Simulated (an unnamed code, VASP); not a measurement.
## MgO: VASP beside the unnamed code

Aim: how closely do two programs agree when they are given the same cell, functional and k mesh? The cell is taken from a series of runs on this material, whose earlier steps may have relaxed, scaled, displaced or heated it; both programs get it as it stands.

Main program and level: unnamed code; plane waves, with VASP 6.6.1 beside it; PBEsol.

## Step 1: The starting structure

It takes space group P6_3mc (No. 186, hexagonal). The conventional cell has a = 3.303 Å, b = 3.303 Å, c = 5.022 Å, α = 90.00°, β = 90.00°, γ = 120.00°. Mg has 4 O at 1.98 to 1.99 Å nearest. Nearest to O lie 4 Mg at 1.98 to 1.99 Å. Farther neighbours and most contacts between anions are not listed.

## Step 2: VASP: zone-centre phonons, PBEsol

Second derivatives magnify differences that forces hide, and they need a tight electronic threshold.

Lines of VASP's logs that name or quote its potential files are left out.

INCAR

```
SYSTEM = MgO
PREC = Accurate
ENCUT = 600
EDIFF = 1E-08
NELM = 120
ISMEAR = -1
SIGMA = 0.1
LREAL = .FALSE.
ALGO = Normal
GGA = PS
NELECT = 15.92
NBANDS = 13
LORBIT = 11
LWAVE = .FALSE.
LCHARG = .FALSE.
ISIF = 2
IBRION = 8
LASPH = .TRUE.
GGA_COMPAT = .FALSE.
KPAR = 2
```

POSCAR

```
MgO
1.0
    3.3026049124     -0.0000002882      0.0000000000
   -1.6513022066      2.8601398969      0.0000000000
    0.0000000000      0.0000000000      5.0215876258
Mg O
2 2
Direct
    0.3333333334      0.6666666668      0.0037979953
    0.6666666668      0.3333333334      0.5037979953
    0.3333333334      0.6666666668      0.4008020047
    0.6666666668      0.3333333334      0.9008020047
```

KPOINTS

```
Automatic mesh
0
Gamma
12 12 8
0 0 0
```

Potentials, in the order of the species: Mg and O (PBE family, release 64).

The run is started by

```console
$ mpirun -np 2 vasp_std
```

Numbers of over 12 decimals in the logs are rounded to 6 here.

The log of the run:

```text
[banner, memory and clock lines left out]
running    2 mpi-ranks, on    1 nodes
 distrk:  each k-point on    1 cores,    2 groups
 distr:  one band on    1 cores,    1 groups

 POSCAR found type information on POSCAR MgO
 POSCAR found :  2 types and       4 ions
|                                                                             |
|               ----> ADVICE to this user running VASP <----                  |
|                                                                             |
|     You enforced a specific xc type in the INCAR file but a different       |
|     [... a line on the potential file left out ...]
|     I HOPE YOU KNOW WHAT YOU ARE DOING!                                     |
|                                                                             |

 LDA part: xc-table for (Slater+PW92), standard interpolation
 POSCAR, INCAR and KPOINTS ok, starting setup
 FFT: planning ... GRIDC
 FFT: planning ... GRID_SOFT
 FFT: planning ... GRID
 WAVECAR not read
 entering main loop
       N       E                     dE             d eps       ncg     rms          rms(c)
DAV:   1     0.746666845289E+02    0.74667E+02   -0.77417E+03  2470   0.113E+03
DAV:   2    -0.229765221581E+02   -0.97643E+02   -0.90303E+02  3326   0.235E+02
DAV:   3    -0.282198000967E+02   -0.52433E+01   -0.52130E+01  3105   0.585E+01
DAV:   4    -0.282481725737E+02   -0.28372E-01   -0.28369E-01  2820   0.513E+00
DAV:   5    -0.282483426997E+02   -0.17013E-03   -0.17009E-03  3195   0.388E-01BRMIX: very serious problems
 the old and the new charge density differ
 old charge density:    16.00000 new   15.92000
BRMIX: very serious problems
 the old and the new charge density differ
 old charge density:    16.00000 new   15.92000
    0.106E+01
DAV:   6    -0.247287766427E+02    0.35196E+01   -0.12842E+01  2745   0.289E+01    0.370E+00
DAV:   7    -0.246634277793E+02    0.65349E-01   -0.18487E-01  2565   0.405E+00    0.210E+00
DAV:   8    -0.246386925224E+02    0.24735E-01   -0.82430E-02  2895   0.379E+00    0.414E-01
DAV:   9    -0.246369292633E+02    0.17633E-02   -0.10945E-02  3055   0.940E-01    0.120E-01
DAV:  10    -0.246372771593E+02   -0.34790E-03   -0.55944E-04  2605   0.252E-01    0.158E-02
DAV:  11    -0.246372853169E+02   -0.81577E-05   -0.25560E-05  3105   0.450E-02    0.107E-02
DAV:  12    -0.246372846469E+02    0.67006E-06   -0.21278E-06  2710   0.135E-02    0.500E-03
DAV:  13    -0.246372843299E+02    0.31697E-06   -0.20114E-06  3080   0.122E-02    0.603E-04
DAV:  14    -0.246372843631E+02   -0.33148E-07   -0.59401E-08  2710   0.217E-03    0.290E-04
DAV:  15    -0.246372843767E+02   -0.13612E-07   -0.14003E-08  1683   0.971E-04    0.116E-04
DAV:  16    -0.246372843810E+02   -0.43215E-08   -0.83882E-10  1490   0.261E-04
   1 F= -.24637284E+02 E0= -.24622636E+02  d E =-.292959E-01
 Linear response reoptimize wavefunctions to high precision
DAV:   1    -0.246372843823E+02   -0.13139E-08   -0.22264E-10  1820   0.134E-04
DAV:   2    -0.246372843823E+02   -0.54570E-11   -0.12744E-11  1410   0.292E-05
 Linear response DOF=           4
 Linear response progress:
  Degree of freedom:   1/  4
       N       E                     dE             d eps       ncg     rms          rms(c)
RMM:   1    -0.235344258257E-02   -0.23534E-02   -0.36312E-04 28782   0.649E-01
RMM:   2    -0.230914220730E-02    0.44300E-04   -0.23962E-04 24942   0.122E-01    0.549E-02
RMM:   3    -0.226835713535E-02    0.40785E-04   -0.33523E-05 25059   0.441E-02    0.293E-02
RMM:   4    -0.227584484090E-02   -0.74877E-05   -0.32985E-05 24677   0.445E-02    0.426E-03
RMM:   5    -0.227757262753E-02   -0.17278E-05   -0.75352E-07 26107   0.835E-03    0.635E-04
RMM:   6    -0.227748455924E-02    0.88068E-07    0.11628E-08 26144   0.130E-03    0.269E-04
RMM:   7    -0.227721997881E-02    0.26458E-06   -0.11398E-08 27682   0.517E-04    0.468E-05
RMM:   8    -0.227724115021E-02   -0.21171E-07   -0.36182E-11 28082   0.650E-05    0.132E-05
RMM:   9    -0.227723462841E-02    0.65218E-08   -0.86457E-10 28464   0.195E-05    0.357E-06
 first order change of Fermi-energy  -0.39241E-05
 force on displaced ion       1 direction 1 : -10.259   0.000  -0.000
 Linear response progress:
  Degree of freedom:   2/  4
       N       E                     dE             d eps       ncg     rms          rms(c)
RMM:   1    -0.866145313154E-02   -0.86615E-02   -0.25865E-02  9770   0.918E-01
RMM:   2    -0.414645474424E-02    0.45150E-02   -0.17394E-03  5396   0.250E-01    0.814E-02
RMM:   3    -0.391806703946E-02    0.22839E-03   -0.40811E-04  5550   0.138E-01    0.354E-02
RMM:   4    -0.387826082871E-02    0.39806E-04   -0.40362E-05  5880   0.360E-02    0.203E-02
RMM:   5    -0.385037656611E-02    0.27884E-04   -0.28254E-05  5736   0.342E-02    0.344E-03
RMM:   6    -0.384200031869E-02    0.83762E-05   -0.24985E-06  5827   0.698E-03    0.118E-03
RMM:   7    -0.383933899495E-02    0.26613E-05   -0.44999E-07  6105   0.224E-03    0.378E-04
RMM:   8    -0.383913732121E-02    0.20167E-06   -0.24836E-08  6092   0.695E-04    0.105E-04
RMM:   9    -0.383915924627E-02   -0.21925E-07    0.31682E-08  6258   0.191E-04    0.376E-05
RMM:  10    -0.383920245678E-02   -0.43211E-07   -0.51236E-09  6185   0.700E-05    0.454E-06
RMM:  11    -0.383919784474E-02    0.46120E-08   -0.10229E-11  6369   0.102E-05    0.207E-06
 first order change of Fermi-energy  -0.35714E+00
 force on displaced ion       1 direction 3 :  -0.000   0.000 -11.412
 Linear response progress:
  Degree of freedom:   3/  4
       N       E                     dE             d eps       ncg     rms          rms(c)
RMM:   1    -0.361025993536E+00   -0.36103E+00    0.39502E-01 29538   0.453E+00
RMM:   2    -0.359981587019E+00    0.10444E-02   -0.32715E-03 24675   0.413E-01    0.128E-01
RMM:   3    -0.361292733167E+00   -0.13111E-02   -0.52671E-04 22919   0.165E-01    0.679E-02
RMM:   4    -0.363302037197E+00   -0.20093E-02   -0.54809E-04 22592   0.169E-01    0.175E-02
RMM:   5    -0.363260696636E+00    0.41341E-04   -0.13629E-05 26053   0.290E-02    0.151E-03
RMM:   6    -0.363260154333E+00    0.54230E-06   -0.16072E-07 27711   0.339E-03    0.916E-04
RMM:   7    -0.363253325478E+00    0.68289E-05   -0.16781E-08 27343   0.119E-03    0.112E-04
RMM:   8    -0.363253506597E+00   -0.18112E-06   -0.84109E-10 27207   0.155E-04    0.381E-05
RMM:   9    -0.363253417974E+00    0.88623E-07    0.42621E-08 27870   0.102E-04    0.568E-06
RMM:  10    -0.363253509139E+00   -0.91165E-07   -0.39069E-08 27534   0.406E-05    0.300E-06
RMM:  11    -0.363253516679E+00   -0.75405E-08    0.21091E-08 26860   0.359E-05    0.827E-07
 first order change of Fermi-energy  -0.20100E-04
 force on displaced ion       3 direction 1 : -10.229  -0.000  -0.000
 Linear response progress:
  Degree of freedom:   4/  4
       N       E                     dE             d eps       ncg     rms          rms(c)
RMM:   1    -0.376664926612E+00   -0.37666E+00    0.38381E-01  6703   0.453E+00
RMM:   2    -0.375184538258E+00    0.14804E-02   -0.35029E-03  5566   0.414E-01    0.128E-01
RMM:   3    -0.376091425465E+00   -0.90689E-03   -0.86132E-04  5109   0.200E-01    0.630E-02
RMM:   4    -0.377624633600E+00   -0.15332E-02   -0.78584E-04  5202   0.182E-01    0.165E-02
RMM:   5    -0.377633059186E+00   -0.84256E-05   -0.26460E-05  6022   0.325E-02    0.991E-03
RMM:   6    -0.377594623244E+00    0.38436E-04   -0.42855E-06  6031   0.146E-02    0.158E-03
RMM:   7    -0.377628339176E+00   -0.33716E-04   -0.24007E-07  5566   0.325E-03    0.644E-04
RMM:   8    -0.377628329130E+00    0.10047E-07   -0.21515E-08  6195   0.122E-03    0.130E-04
RMM:   9    -0.377627136458E+00    0.11927E-05   -0.20729E-08  6339   0.234E-04    0.574E-05
RMM:  10    -0.377627092843E+00    0.43615E-07   -0.30247E-08  6113   0.134E-04    0.171E-05
RMM:  11    -0.377627179791E+00   -0.86948E-07   -0.40783E-09  6433   0.437E-05    0.908E-06
RMM:  12    -0.377627304212E+00   -0.12442E-06    0.12240E-08  6323   0.449E-05    0.906E-07
RMM:  13    -0.377627303763E+00    0.44829E-09    0.10582E-08  5445   0.299E-05    0.326E-07
 first order change of Fermi-energy   0.35715E+00
 force on displaced ion       3 direction 3 :  -0.000  -0.000 -11.169
 Linear response finished
```

Parts of OUTCAR (step 2):

```text
NELECT = 15.92

 ion  position               nearest neighbor table
   1  0.333  0.667  0.004-   4 1.98   4 1.98   4 1.98   3 1.99   2 3.15   2 3.15   2 3.15   2 3.15
                             2 3.15   2 3.15
   2  0.667  0.333  0.504-   3 1.98   3 1.98   3 1.98   4 1.99   1 3.15   1 3.15   1 3.15   1 3.15
                             1 3.15   1 3.15
   3  0.333  0.667  0.401-   2 1.98   2 1.98   2 1.98   1 1.99
   4  0.667  0.333  0.901-   1 1.98   1 1.98   1 1.98   2 1.99

  LATTYP: Found a hexagonal cell.
 ALAT       =     3.3026049124
 C/A-ratio  =     1.5204929923

 Subroutine GETGRP returns: Found 12 space group operations
 (whereof  6 operations were pure point group operations)

The static configuration has the point symmetry C_3v.
 The point group associated with its full space group is C_6v.

 Found     95 irreducible k-points:

   k-points           NKPTS =     95   k-points in BZ     NKDIM =     95   number of bands    NBANDS=     13

   dimension x,y,z NGX =    28 NGY =   28 NGZ =   40
   dimension x,y,z NGXF=    56 NGYF=   56 NGZF=   80

   ENCUT  =  600.0 eV  44.10 Ry    6.64 a.u.   6.60  6.60 10.03*2*pi/ulx,y,z

 k-points in reciprocal lattice and weights: Automatic mesh
   0.00000000  0.00000000  0.00000000       0.001
   0.08333333  0.00000000  0.00000000       0.005
   0.16666667  0.00000000  0.00000000       0.005
   0.25000000  0.00000000  0.00000000       0.005
   0.33333333  0.00000000  0.00000000       0.005
   0.41666667  0.00000000  0.00000000       0.005
   0.50000000  0.00000000  0.00000000       0.003
   0.08333333  0.08333333  0.00000000       0.005
   0.16666667  0.08333333  0.00000000       0.010
[...]
0.33333333  0.25000000  0.50000000       0.010
   0.33333333  0.33333333  0.50000000       0.002

 average (electrostatic) potential at core
       1 -36.3083       2 -36.3083       3 -71.4087       4 -71.4087

  Total       -0.5022558     -0.5022558     -0.6291067     -0.0000000      0.0000000      0.0000000
  in kB      -16.9648717    -16.9648717    -21.2495614     -0.0000000      0.0000000      0.0000000
  external PRESSURE =     -18.3931016 kB  Pullay stress =       0.0000000 kB

  energy-cutoff  :      600.00
  volume of cell :       47.43
      direct lattice vectors                 reciprocal lattice vectors
     3.302604912 -0.000000288  0.000000000     0.302791305  0.174816606  0.000000000
    -1.651302207  2.860139897  0.000000000     0.000000031  0.349633265  0.000000000
     0.000000000  0.000000000  5.021587626     0.000000000  0.000000000  0.199140207

 POSITION                                       TOTAL-FORCE (eV/Angst)
 -----------------------------------------------------------------------------------
      0.00000      1.90676      0.01907        -0.000000      0.000000     -0.031566
      1.65130      0.95338      2.52987        -0.000000     -0.000000     -0.031566
      0.00000      1.90676      2.01266        -0.000000      0.000000      0.031566
      1.65130      0.95338      4.52346         0.000000     -0.000000      0.031566
 -----------------------------------------------------------------------------------
    total drift:                               -0.000000     -0.000000      0.000839

 Eigenvectors and eigenvalues of the dynamical matrix
 ----------------------------------------------------

   1 f  =   15.639081 THz    98.263245 2PiTHz  521.663595 cm-1    64.678014 meV
             X         Y         Z           dx          dy          dz
      0.000000  1.906760  0.019072     0.337145    0.291388    0.000000
      1.651303  0.953380  2.529866     0.337145    0.291388    0.000000
      0.000000  1.906760  2.012662    -0.415380   -0.359006   -0.000000
      1.651303  0.953380  4.523456    -0.415380   -0.359006    0.000000

   2 f  =   15.639081 THz    98.263245 2PiTHz  521.663595 cm-1    64.678014 meV
             X         Y         Z           dx          dy          dz
      0.000000  1.906760  0.019072    -0.291388    0.337145   -0.000000
      1.651303  0.953380  2.529866    -0.291388    0.337145    0.000000
      0.000000  1.906760  2.012662     0.359006   -0.415380    0.000000
      1.651303  0.953380  4.523456     0.359006   -0.415380   -0.000000

   3 f  =   15.606140 THz    98.056268 2PiTHz  520.564788 cm-1    64.541779 meV
             X         Y         Z           dx          dy          dz
      0.000000  1.906760  0.019072     0.324892    0.280791    0.000000
      1.651303  0.953380  2.529866    -0.324892   -0.280791    0.000000
      0.000000  1.906760  2.012662     0.425041    0.367345   -0.000000
      1.651303  0.953380  4.523456    -0.425041   -0.367345    0.000000

   4 f  =   15.606140 THz    98.056268 2PiTHz  520.564788 cm-1    64.541779 meV
             X         Y         Z           dx          dy          dz
      0.000000  1.906760  0.019072     0.280791   -0.324892    0.000000
      1.651303  0.953380  2.529866    -0.280791    0.324892   -0.000000
      0.000000  1.906760  2.012662     0.367345   -0.425041   -0.000000
      1.651303  0.953380  4.523456    -0.367345    0.425041    0.000000

   5 f  =   15.492860 THz    97.344511 2PiTHz  516.786187 cm-1    64.073292 meV
             X         Y         Z           dx          dy          dz
      0.000000  1.906760  0.019072    -0.000000   -0.000000   -0.023335
      1.651303  0.953380  2.529866     0.000000    0.000000    0.023335
      0.000000  1.906760  2.012662    -0.000000   -0.000000   -0.706722
      1.651303  0.953380  4.523456     0.000000    0.000000    0.706722

   6 f  =   12.959694 THz    81.428157 2PiTHz  432.288853 cm-1    53.596963 meV
             X         Y         Z           dx          dy          dz
      0.000000  1.906760  0.019072     0.000000    0.000000   -0.445542
      1.651303  0.953380  2.529866    -0.000000    0.000000   -0.445542
      0.000000  1.906760  2.012662     0.000000   -0.000000    0.549083
      1.651303  0.953380  4.523456    -0.000000   -0.000000    0.549083

   7 f  =   12.757013 THz    80.154675 2PiTHz  425.528140 cm-1    52.758742 meV
             X         Y         Z           dx          dy          dz
      0.000000  1.906760  0.019072     0.000000   -0.000000   -0.706722
      1.651303  0.953380  2.529866    -0.000000    0.000000    0.706722
      0.000000  1.906760  2.012662     0.000000   -0.000000    0.023335
      1.651303  0.953380  4.523456    -0.000000    0.000000   -0.023335

   8 f  =    5.537417 THz    34.792619 2PiTHz  184.708359 cm-1    22.900908 meV
             X         Y         Z           dx          dy          dz
      0.000000  1.906760  0.019072    -0.425080   -0.367300    0.000000
      1.651303  0.953380  2.529866     0.425080    0.367300    0.000000
      0.000000  1.906760  2.012662     0.324922    0.280756    0.000000
      1.651303  0.953380  4.523456    -0.324922   -0.280756    0.000000

   9 f  =    5.537417 THz    34.792619 2PiTHz  184.708359 cm-1    22.900908 meV
             X         Y         Z           dx          dy          dz
      0.000000  1.906760  0.019072    -0.367300    0.425080    0.000000
      1.651303  0.953380  2.529866     0.367300   -0.425080    0.000000
      0.000000  1.906760  2.012662     0.280756   -0.324922    0.000000
      1.651303  0.953380  4.523456    -0.280756    0.324922    0.000000

  10 f/i=    0.000569 THz     0.003574 2PiTHz    0.018974 cm-1     0.002352 meV
             X         Y         Z           dx          dy          dz
      0.000000  1.906760  0.019072     0.000000   -0.000000   -0.549083
      1.651303  0.953380  2.529866     0.000000   -0.000000   -0.549083
      0.000000  1.906760  2.012662     0.000000   -0.000000   -0.445542
      1.651303  0.953380  4.523456     0.000000   -0.000000   -0.445542

  11 f/i=    0.002785 THz     0.017498 2PiTHz    0.092894 cm-1     0.011517 meV
             X         Y         Z           dx          dy          dz
      0.000000  1.906760  0.019072     0.367423   -0.407954    0.000000
      1.651303  0.953380  2.529866     0.367423   -0.407954    0.000000
      0.000000  1.906760  2.012662     0.298220   -0.331117    0.000000
      1.651303  0.953380  4.523456     0.298220   -0.331117    0.000000

  12 f/i=    0.002785 THz     0.017498 2PiTHz    0.092894 cm-1     0.011517 meV
             X         Y         Z           dx          dy          dz
      0.000000  1.906760  0.019072    -0.407954   -0.367423   -0.000000
      1.651303  0.953380  2.529866    -0.407954   -0.367423   -0.000000
      0.000000  1.906760  2.012662    -0.331117   -0.298220   -0.000000
      1.651303  0.953380  4.523456    -0.331117   -0.298220   -0.000000

 ELASTIC MODULI CONTR FROM IONIC RELAXATION (kBar)
 Direction    XX          YY          ZZ          XY          YZ          ZX
 --------------------------------------------------------------------------------
 XX        -661.2663    294.5696    479.2002     -0.0000     -0.0000     -0.0000
 YY         294.5696   -661.2663    479.2002     -0.0000      0.0000      0.0000
 ZZ         479.2002    479.2002  -1252.4403      0.0000     -0.0000      0.0000
 XY          -0.0000     -0.0000      0.0000   -477.9180     -0.0000     -0.0000
 YZ          -0.0000      0.0000     -0.0000     -0.0000   -110.6224     -0.0000
 ZX          -0.0000      0.0000      0.0000     -0.0000     -0.0000   -117.2203
 --------------------------------------------------------------------------------
```

The cell is charged against a uniform background. Energies printed during the response cycles are not total energies of the cell. The run has no spin, yet a partly filled p shell of the light anion may carry a moment. The PAW data sets were made with PBE, which is usual practice but a small mismatch for other functionals.

(Continued in part 2 of 2.)

[Lines on the potential files, build, host, timing and source positions are cut from VASP's logs without a mark.]

[Logs are printed without paths, hosts, clocks, repeated set-up lines and the standing remarks that a program may print on its own settings, such as how far it seeks lower states.]

[Hosts, paths, dates, database ids (printed as entryN), source tags and the programs' standing remarks are cut or masked in the printed files.]

[VASP runs that did not converge can be left out without a line of their own.]
